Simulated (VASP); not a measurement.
# ZrHg (P4/mmm) in VASP: further runs

The runs below take ZrHg through single point, with r2SCAN.

All numbers are computed with VASP 6.6.1; they aren't measurements. Logs are shortened: lines on timing, memory, paths and dates and some standing lists are left out, and cuts for length are marked.

### Step 1. The cell of the first run

Symmetry: P4/mmm, No. 123, tetragonal system. Conventional cell: a = 3.061 Å, b = 3.061 Å, c = 4.242 Å, α = 90.00°, β = 90.00°, γ = 90.00°. Within 4.0 Å of Zr (site symmetry 4/mmm) lie 8 Hg at 3.03 Å and 4 Zr at 3.06 Å. Within 4.0 Å of Hg (site symmetry 4/mmm) lie 8 Zr at 3.03 Å and 4 Hg at 3.06 Å.

### Step 2. Single point, r2SCAN (19.87 Å³/atom)

POSCAR reads:

```
ZrHg
1.0
    3.0608653209      0.0000000000      0.0000000000
    0.0000000000      3.0608653209      0.0000000000
    0.0000000000      0.0000000000      4.2419203562
Zr Hg
1 1
Direct
    0.5000000000      0.5000000000      0.5000000000
    0.0000000000      0.0000000000      0.0000000000
```

INCAR.step1 reads:

```
SYSTEM = ZrHg
ALGO = Normal
EDIFF = 1E-5
ENCUT = 600
GGA = PE
GGA_COMPAT = .False.
ISMEAR = 0
LASPH = .True.
LCHARG = .False.
LREAL = .False.
LWAVE = .True.
NBANDS = 23
NELM = 120
PREC = Accurate
SIGMA = 0.1
```

INCAR.step2 reads:

```
SYSTEM = ZrHg
ALGO = Normal
EDIFF = 1E-6
ENCUT = 600
GGA_COMPAT = .False.
ISIF = 2
ISMEAR = 0
ISTART = 1
LASPH = .True.
LCHARG = .False.
LMIXTAU = .True.
LREAL = .False.
LWAVE = .False.
METAGGA = R2SCAN
NBANDS = 23
NELM = 120
PREC = Accurate
SIGMA = 0.1
```

KPOINTS reads:

```
k-points
0
Gamma
  14 14 10
  0 0 0
```

Potentials or basis: VASP PAW PBE potentials, release 64 (Zr_sv, Hg_sv_GW).

On the command line:

```
cat potpaw_PBE.64/Zr_sv/POTCAR potpaw_PBE.64/Hg_sv_GW/POTCAR > POTCAR
cp INCAR.step1 INCAR
mpirun -np 1 vasp_std > vasp.out
cp INCAR.step2 INCAR
mpirun -np 1 vasp_std > vasp.out
```

OUTCAR:

```text
SYSTEM = ZrHg
   EDIFF = 1E-6
   ENCUT = 600
   ISIF = 2
   ISMEAR = 0
   ISTART = 1
   LASPH = .True.
   LREAL = .False.
   METAGGA = R2SCAN
   NELM = 120
   PREC = Accurate

 ion  position               nearest neighbor table
   1  0.500  0.500  0.500-   2 3.03   2 3.03   2 3.03   2 3.03   2 3.03   2 3.03   2 3.03   2 3.03

   2  0.000  0.000  0.000-   1 3.03   1 3.03   1 3.03   1 3.03   1 3.03   1 3.03   1 3.03   1 3.03

  LATTYP: Found a simple tetragonal cell.
 ALAT       =     3.0608653209
 C/A-ratio  =     1.3858565835

  Lattice vectors:

 A1 = (   3.0608653209,   0.0000000000,   0.0000000000)
 A2 = (   0.0000000000,   3.0608653209,   0.0000000000)
 A3 = (   0.0000000000,   0.0000000000,   4.2419203562)

Analysis of symmetry for initial positions (statically):
=====================================================================
 Subroutine PRICEL returns:
 Original cell was already a primitive cell.

 Routine SETGRP: Setting up the symmetry group for a
 simple tetragonal supercell.

 Subroutine GETGRP returns: Found 16 space group operations
 (whereof 16 operations were pure point group operations)
 out of a pool of 16 trial point group operations.

The static configuration has the point symmetry D_4h.

Analysis of symmetry for dynamics (positions and initial velocities):
=====================================================================
 Subroutine PRICEL returns:
 Original cell was already a primitive cell.

 Routine SETGRP: Setting up the symmetry group for a
 simple tetragonal supercell.

 Subroutine GETGRP returns: Found 16 space group operations
 (whereof 16 operations were pure point group operations)
 out of a pool of 16 trial point group operations.

The dynamic configuration has the point symmetry D_4h.

 Subroutine INISYM returns: Found 16 space group operations
 (whereof 16 operations are pure point group operations),
 and found     1 'primitive' translations

----------------------------------------------------------------------------------------

                                     Primitive cell

  volume of cell :      39.7421

  direct lattice vectors                    reciprocal lattice vectors
     3.060865321  0.000000000  0.000000000     0.326704998  0.000000000  0.000000000
     0.000000000  3.060865321  0.000000000     0.000000000  0.326704998  0.000000000
     0.000000000  0.000000000  4.241920356     0.000000000  0.000000000  0.235742286

  length of vectors
     3.060865321  3.060865321  4.241920356     0.326704998  0.326704998  0.235742286

  position of ions in fractional coordinates (direct lattice)
     0.500000000  0.500000000  0.500000000
     0.000000000  0.000000000  0.000000000

  ion indices of the primitive-cell ions
   primitive index   ion index
                 1           1
                 2           2

----------------------------------------------------------------------------------------

 KPOINTS: k-points

Automatic generation of k-mesh.
 Grid dimensions read from file:
 generate k-points for:   14   14   10

 Generating k-lattice:

  Cartesian coordinates                     Fractional coordinates (reciprocal lattice)
     0.023336071  0.000000000  0.000000000     0.071428571  0.000000000  0.000000000
     0.000000000  0.023336071  0.000000000     0.000000000  0.071428571  0.000000000
     0.000000000  0.000000000  0.023574229     0.000000000  0.000000000  0.100000000

  Length of vectors
     0.023336071  0.023336071  0.023574229

  Shift w.r.t. Gamma in fractional coordinates (k-lattice)
     0.000000000  0.000000000  0.000000000

 Subroutine IBZKPT returns following result:
 ===========================================

 Found    216 irreducible k-points:

 Following reciprocal coordinates:
            Coordinates               Weight
  0.000000  0.000000  0.000000      1.000000
  0.071429  0.000000  0.000000      4.000000
  0.142857  0.000000  0.000000      4.000000
  0.214286  0.000000  0.000000      4.000000
  0.285714  0.000000  0.000000      4.000000
  0.357143  0.000000  0.000000      4.000000
[... 16 lines left out ...]
  0.285714  0.214286  0.000000      8.000000
  0.357143  0.214286  0.000000      8.000000
 [... further k-points ...]
   k-points           NKPTS =    216   k-points in BZ     NKDIM =    216   number of bands    NBANDS=     23
   number of dos      NEDOS =    301   number of ions     NIONS =      2
   total plane-waves  NPLWV =  20736
   dimension x,y,z NGX =    24 NGY =   24 NGZ =   36
   dimension x,y,z NGXF=    48 NGYF=   48 NGZF=   72
   ions per type =               1   1
   NGX,Y,Z   is equivalent  to a cutoff of  13.04, 13.04, 14.11 a.u.
   NGXF,Y,Z  is equivalent  to a cutoff of  26.07, 26.07, 28.22 a.u.
 SYSTEM =  ZrHg
   PREC   = accura    normal or accurate (medium, high low for compatibility)
   ISTART =      1    job   : 0-new  1-cont  2-samecut
   ICHARG =      0    charge: 1-file 2-atom 10-const
   ISPIN  =      1    spin polarized calculation?
   LNONCOLLINEAR =      F non collinear calculations
   LSORBIT =      F    spin-orbit coupling
   LASPH  =      T    aspherical Exc in radial PAW
   ENCUT  =  600.0 eV  44.10 Ry    6.64 a.u.   6.11  6.11  8.47*2*pi/ulx,y,z
   NELM   =    120;   NELMIN=  2; NELMDL=  0     # of ELM steps
   EDIFF  = 0.1E-05   stopping-criterion for ELM
   LREAL  =      F    real-space projection
   EDIFFG = 0.1E-04   stopping-criterion for IOM
   NSW    =      0    number of steps for IOM
   IBRION =     -1    ionic relax: 0-MD 1-quasi-New 2-CG
   NFREE  =      0    steps in history (QN), initial steepest desc. (CG)
   ISIF   =      2    stress and relaxation
   ISYM   =      2    0-nonsym 1-usesym 2-fastsym
   POTIM  = 0.5000    time-step for ionic-motion
   TEBEG  =    0.0;   TEEND  =   0.0 temperature during run
   PSTRESS=    0.0 pullay stress
   NELECT =      32.0000    total number of electrons
   NUPDOWN=      -1.0000    fix difference up-down
   EMIN   =  10.00;   EMAX   =-10.00  energy-range for DOS
   EFERMI =   0.00;   METHOD = LEGACY
   ISMEAR =     0;   SIGMA  =   0.10  broadening in eV -4-tet -1-fermi 0-gaus
   EFERMI_NEDOS =   21; number of points for ismear=-14 and -15
   IALGO  =     38    algorithm
   IMIX   =      4    mixing-type and parameters
     AMIX     =   0.40;   BMIX     =  1.00
     AMIX_MAG =   1.60;   BMIX_MAG =  1.00
  volume/ion in A,a.u.               =      19.87       134.10
  Fermi-wavevector in a.u.,A,eV,Ry     =   1.523028  2.878105 31.560261  2.319614
  Thomas-Fermi vector in A             =   2.631527
   LORBIT       =      0    0 simple, 1 ext, 2 COOP (PROOUT), +10 PAW based schemes
   METAGGA = R2SCAN    functional components
   LHFCALC =     F    Hartree Fock is set to
   AEXX    =    0.0000 exact exchange contribution
   IVDW    =     0    specifies the selected vdW correction
   LEPSILON=     F    determine dielectric tensor
   LRPA    =     F    only Hartree local field effects (RPA)
 non-spin polarized calculation
 Gauss-broadening in eV      SIGMA  =   0.10
  energy-cutoff  :      600.00
  volume of cell :       39.74
 maximum number of plane-waves:      1348
   NGX = 13   NGY = 13   NGZ = 17

 number of electron      31.9999995 magnetization

 Free energy of the ion-electron system (eV)
  ---------------------------------------------------
  ext. energy  EPLUGINS =         0.00000000
  ---------------------------------------------------
  free energy    TOTEN  =       -72.46551986 eV

  energy without entropy =      -72.45768305  energy(sigma->0) =      -72.46160145

 E-fermi :   9.5751     XC(G=0): -13.1356

 val. band max:        9.5734490045   @ k =   0.2857   0.0000   0.0000
 cond. band min:       9.5778765457   @ k =   0.4286   0.1429   0.0000
 fundamental gap:      0.0044275413
 Fermi energy:         9.5750974212

 k-point     1 :       0.0000    0.0000    0.0000
  band No.  band energies     occupation
      1    -108.5943      2.00000
      2     -56.2860      2.00000
      3     -56.2663      2.00000
      4     -56.2663      2.00000
      5     -41.0124      2.00000
      6     -18.5282      2.00000
[... 15 lines left out ...]
     22      18.2638      0.00000
     23      18.8158      0.00000

 k-point     2 :       0.0714    0.0000    0.0000
  band No.  band energies     occupation
      1    -108.5943      2.00000
      2     -56.2859      2.00000
      3     -56.2684      2.00000
      4     -56.2662      2.00000
      5     -41.0081      2.00000
      6     -18.5238      2.00000
[... 15 lines left out ...]
     22      18.5822      0.00000
     23      19.2991      0.00000

 k-point     3 :       0.1429    0.0000    0.0000
  band No.  band energies     occupation
      1    -108.5941      2.00000
      2     -56.2854      2.00000
      3     -56.2741      2.00000
      4     -56.2657      2.00000
      5     -40.9959      2.00000
      6     -18.5116      2.00000
[... 15 lines left out ...]
     22      19.3701      0.00000
     23      19.4975      0.00000

 k-point     4 :       0.2143    0.0000    0.0000
  band No.  band energies     occupation
      1    -108.5939      2.00000
      2     -56.2847      2.00000
      3     -56.2824      2.00000
      4     -56.2651      2.00000
      5     -40.9781      2.00000
      6     -18.4938      2.00000
[... 15 lines left out ...]
     22      19.3584      0.00000
     23      20.4255      0.00000

 k-point     5 :       0.2857    0.0000    0.0000
  band No.  band energies     occupation
      1    -108.5937      2.00000
      2     -56.2915      2.00000
      3     -56.2839      2.00000
      4     -56.2645      2.00000
      5     -40.9584      2.00000
      6     -18.4740      2.00000
[... 434 lines left out ...]
 k-point    22 :       0.2143    0.2143    0.0000
  band No.  band energies     occupation
      1    -108.5935      2.00000
      2     -56.2834      2.00000
      3     -56.2812      2.00000
      4     -56.2810      2.00000
      5     -40.9446      2.00000
      6     -18.4571      2.00000
[... 15 lines left out ...]
     22      16.9863      0.00000
     23      20.5488      0.00000

 k-point    23 :       0.2857    0.2143    0.0000
  band No.  band energies     occupation
      1    -108.5933      2.00000
      2     -56.2902      2.00000
      3     -56.2826      2.00000
      4     -56.2804      2.00000
      5     -40.9252      2.00000
      6     -18.4359      2.00000
[... 15 lines left out ...]
     22      17.6812      0.00000
     23      20.5267      0.00000

 k-point    24 :       0.3571    0.2143    0.0000
  band No.  band energies     occupation
      1    -108.5930      2.00000
      2     -56.2984      2.00000
      3     -56.2819      2.00000
      4     -56.2797      2.00000
      5     -40.9077      2.00000
      6     -18.5400      2.00000
[... 15 lines left out ...]
     22      18.4049      0.00000
     23      20.3916      0.00000

 [... further k-points ...]

------------------------ aborting loop because EDIFF is reached ----------------------------------------

  FORCE on cell =-STRESS in cart. coord.  units (eV):
  Direction    XX          YY          ZZ          XY          YZ          ZX
  --------------------------------------------------------------------------------------
  -------------------------------------------------------------------------------------
  Total        1.9341122      1.9341122      1.8963548      0.0000000     -0.0000000      0.0000000
  in kB       77.9724720     77.9724720     76.4503037      0.0000000     -0.0000000      0.0000000
  external PRESSURE =      77.4650826 kB  Pullay stress =       0.0000000 kB

 VOLUME and BASIS-vectors are now :
 -----------------------------------------------------------------------------
  energy-cutoff  :      600.00
  volume of cell :       39.74
      direct lattice vectors                 reciprocal lattice vectors
     3.060865321  0.000000000  0.000000000     0.326704998  0.000000000  0.000000000
     0.000000000  3.060865321  0.000000000     0.000000000  0.326704998  0.000000000
     0.000000000  0.000000000  4.241920356     0.000000000  0.000000000  0.235742286

 POSITION                                       TOTAL-FORCE (eV/Angst)
 -----------------------------------------------------------------------------------
      1.53043      1.53043      2.12096         0.000000      0.000000      0.000000
      0.00000      0.00000      0.00000         0.000000      0.000000      0.000000
 -----------------------------------------------------------------------------------
    total drift:                                0.000000      0.000000      0.000000

  FREE ENERGIE OF THE ION-ELECTRON SYSTEM (eV)
  ---------------------------------------------------
  free  energy   TOTEN  =       -72.4655198638 eV

  energy  without entropy=      -72.4576830453  energy(sigma->0) =      -72.46160145
```

It took 8.5 min on 1 thread of Intel Xeon Platinum 8259CL at 2.50GHz (Skylake/Cascade Lake), shared host; peak memory 0.41 GiB.

Results:

| Property | Result |
| --- | --- |
| Free energy | -72.4655 eV |
| Pressure | 7.7 GPa |
| Band gap on the k mesh | zero (bands 16 and 17 overlap by 1.54 eV) |

Caveat: the cell stands under pressure; the PAW data sets were made with another functional, which shifts forces and pressure a little; spin-orbit coupling is left out, which moves the levels of the heavy elements.

### Step 3. Single point, r2SCAN (20.51 Å³/atom)

This run uses another cell than the first one, of 20.51 Å³/atom.

POSCAR reads:

```
ZrHg
1.0
    3.0986096113      0.0000000000      0.0000000000
    0.0000000000      3.0986096113      0.0000000000
    0.0000000000      0.0000000000      4.2713101273
Zr Hg
1 1
Direct
    0.5000000000      0.5000000000      0.5000000000
    0.0000000000      0.0000000000      0.0000000000
```

INCAR.step1 reads:

```
  PREC = Accurate
  ENCUT = 600
  ISMEAR = 0
  SIGMA = 0.1
  LREAL = False
  LASPH = True
  NELM = 120
  NBANDS = 23
  GGA = PE
  ALGO = Normal
  EDIFF = 1E-5
  LWAVE = True
  LCHARG = False
  GGA_COMPAT = False
```

INCAR.step2 reads:

```
  PREC = Accurate
  ENCUT = 600
  EDIFF = 1E-6
  ISMEAR = 0
  SIGMA = 0.1
  LREAL = False
  LASPH = True
  NELM = 120
  ALGO = Normal
  ISIF = 2
  LWAVE = False
  LCHARG = False
  METAGGA = R2SCAN
  LMIXTAU = True
  NBANDS = 23
  ISTART = 1
  GGA_COMPAT = False
```

KPOINTS reads:

```
regular mesh
0
Gamma
  14 14 10
```

Potentials or basis: VASP PAW PBE potentials, release 64 (Zr_sv, Hg_sv_GW).

On the command line:

```
cat potpaw_PBE.64/Zr_sv/POTCAR potpaw_PBE.64/Hg_sv_GW/POTCAR > POTCAR
cp INCAR.step1 INCAR
mpirun -np 1 vasp_std > vasp.out
cp INCAR.step2 INCAR
mpirun -np 1 vasp_std > vasp.out
```

It took 9.6 min on 1 thread of Intel Xeon Platinum 8488C (Sapphire Rapids), shared host; peak memory 0.42 GiB.

It converged, with:

```yaml
Free_energy: -72.5106 eV
Pressure: 3.5 GPa
Band_gap_on_the_k_mesh: zero (bands 16 and 17 overlap by 1.46 eV)
```

Stress tensor (GPa, compression positive):
```
3.54 0.00 0.00
0.00 3.54 0.00
0.00 0.00 3.43
```

Levels at points of the mesh, in eV from the Fermi level:
| k point | band 12 | band 13 | band 14 | band 15 | band 16 | band 17 | band 18 | band 19 | band 20 | band 21 |
| --- | --- | --- | --- | --- | --- | --- | --- | --- | --- | --- |
| (0.00, 0.00, 0.00) | -7.50 | -7.50 | -7.04 | -1.01 | -0.66 | 1.21 | 3.64 | 3.64 | 4.90 | 8.48 |
| (0.50, 0.00, 0.00) | -7.62 | -7.33 | -3.83 | -3.82 | -1.65 | -0.62 | 2.10 | 3.43 | 6.56 | 7.44 |
| (0.50, 0.50, 0.00) | -8.00 | -6.39 | -2.95 | 0.54 | 0.54 | 1.72 | 1.72 | 2.27 | 4.77 | 6.26 |
| (0.00, 0.00, 0.50) | -7.40 | -7.03 | -6.78 | -4.79 | -1.35 | 1.19 | 2.25 | 2.25 | 4.79 | 12.42 |
| (0.50, 0.00, 0.50) | -7.48 | -7.44 | -4.42 | -1.50 | -0.54 | -0.23 | 2.85 | 3.34 | 3.73 | 5.30 |
| (0.50, 0.50, 0.50) | -7.25 | -6.39 | -2.92 | -2.20 | -2.20 | 0.18 | 3.02 | 6.27 | 7.28 | 7.28 |

Caveat: the cell stands under pressure; the PAW data sets were made with another functional, which shifts forces and pressure a little; spin-orbit coupling is left out, which moves the levels of the heavy elements.
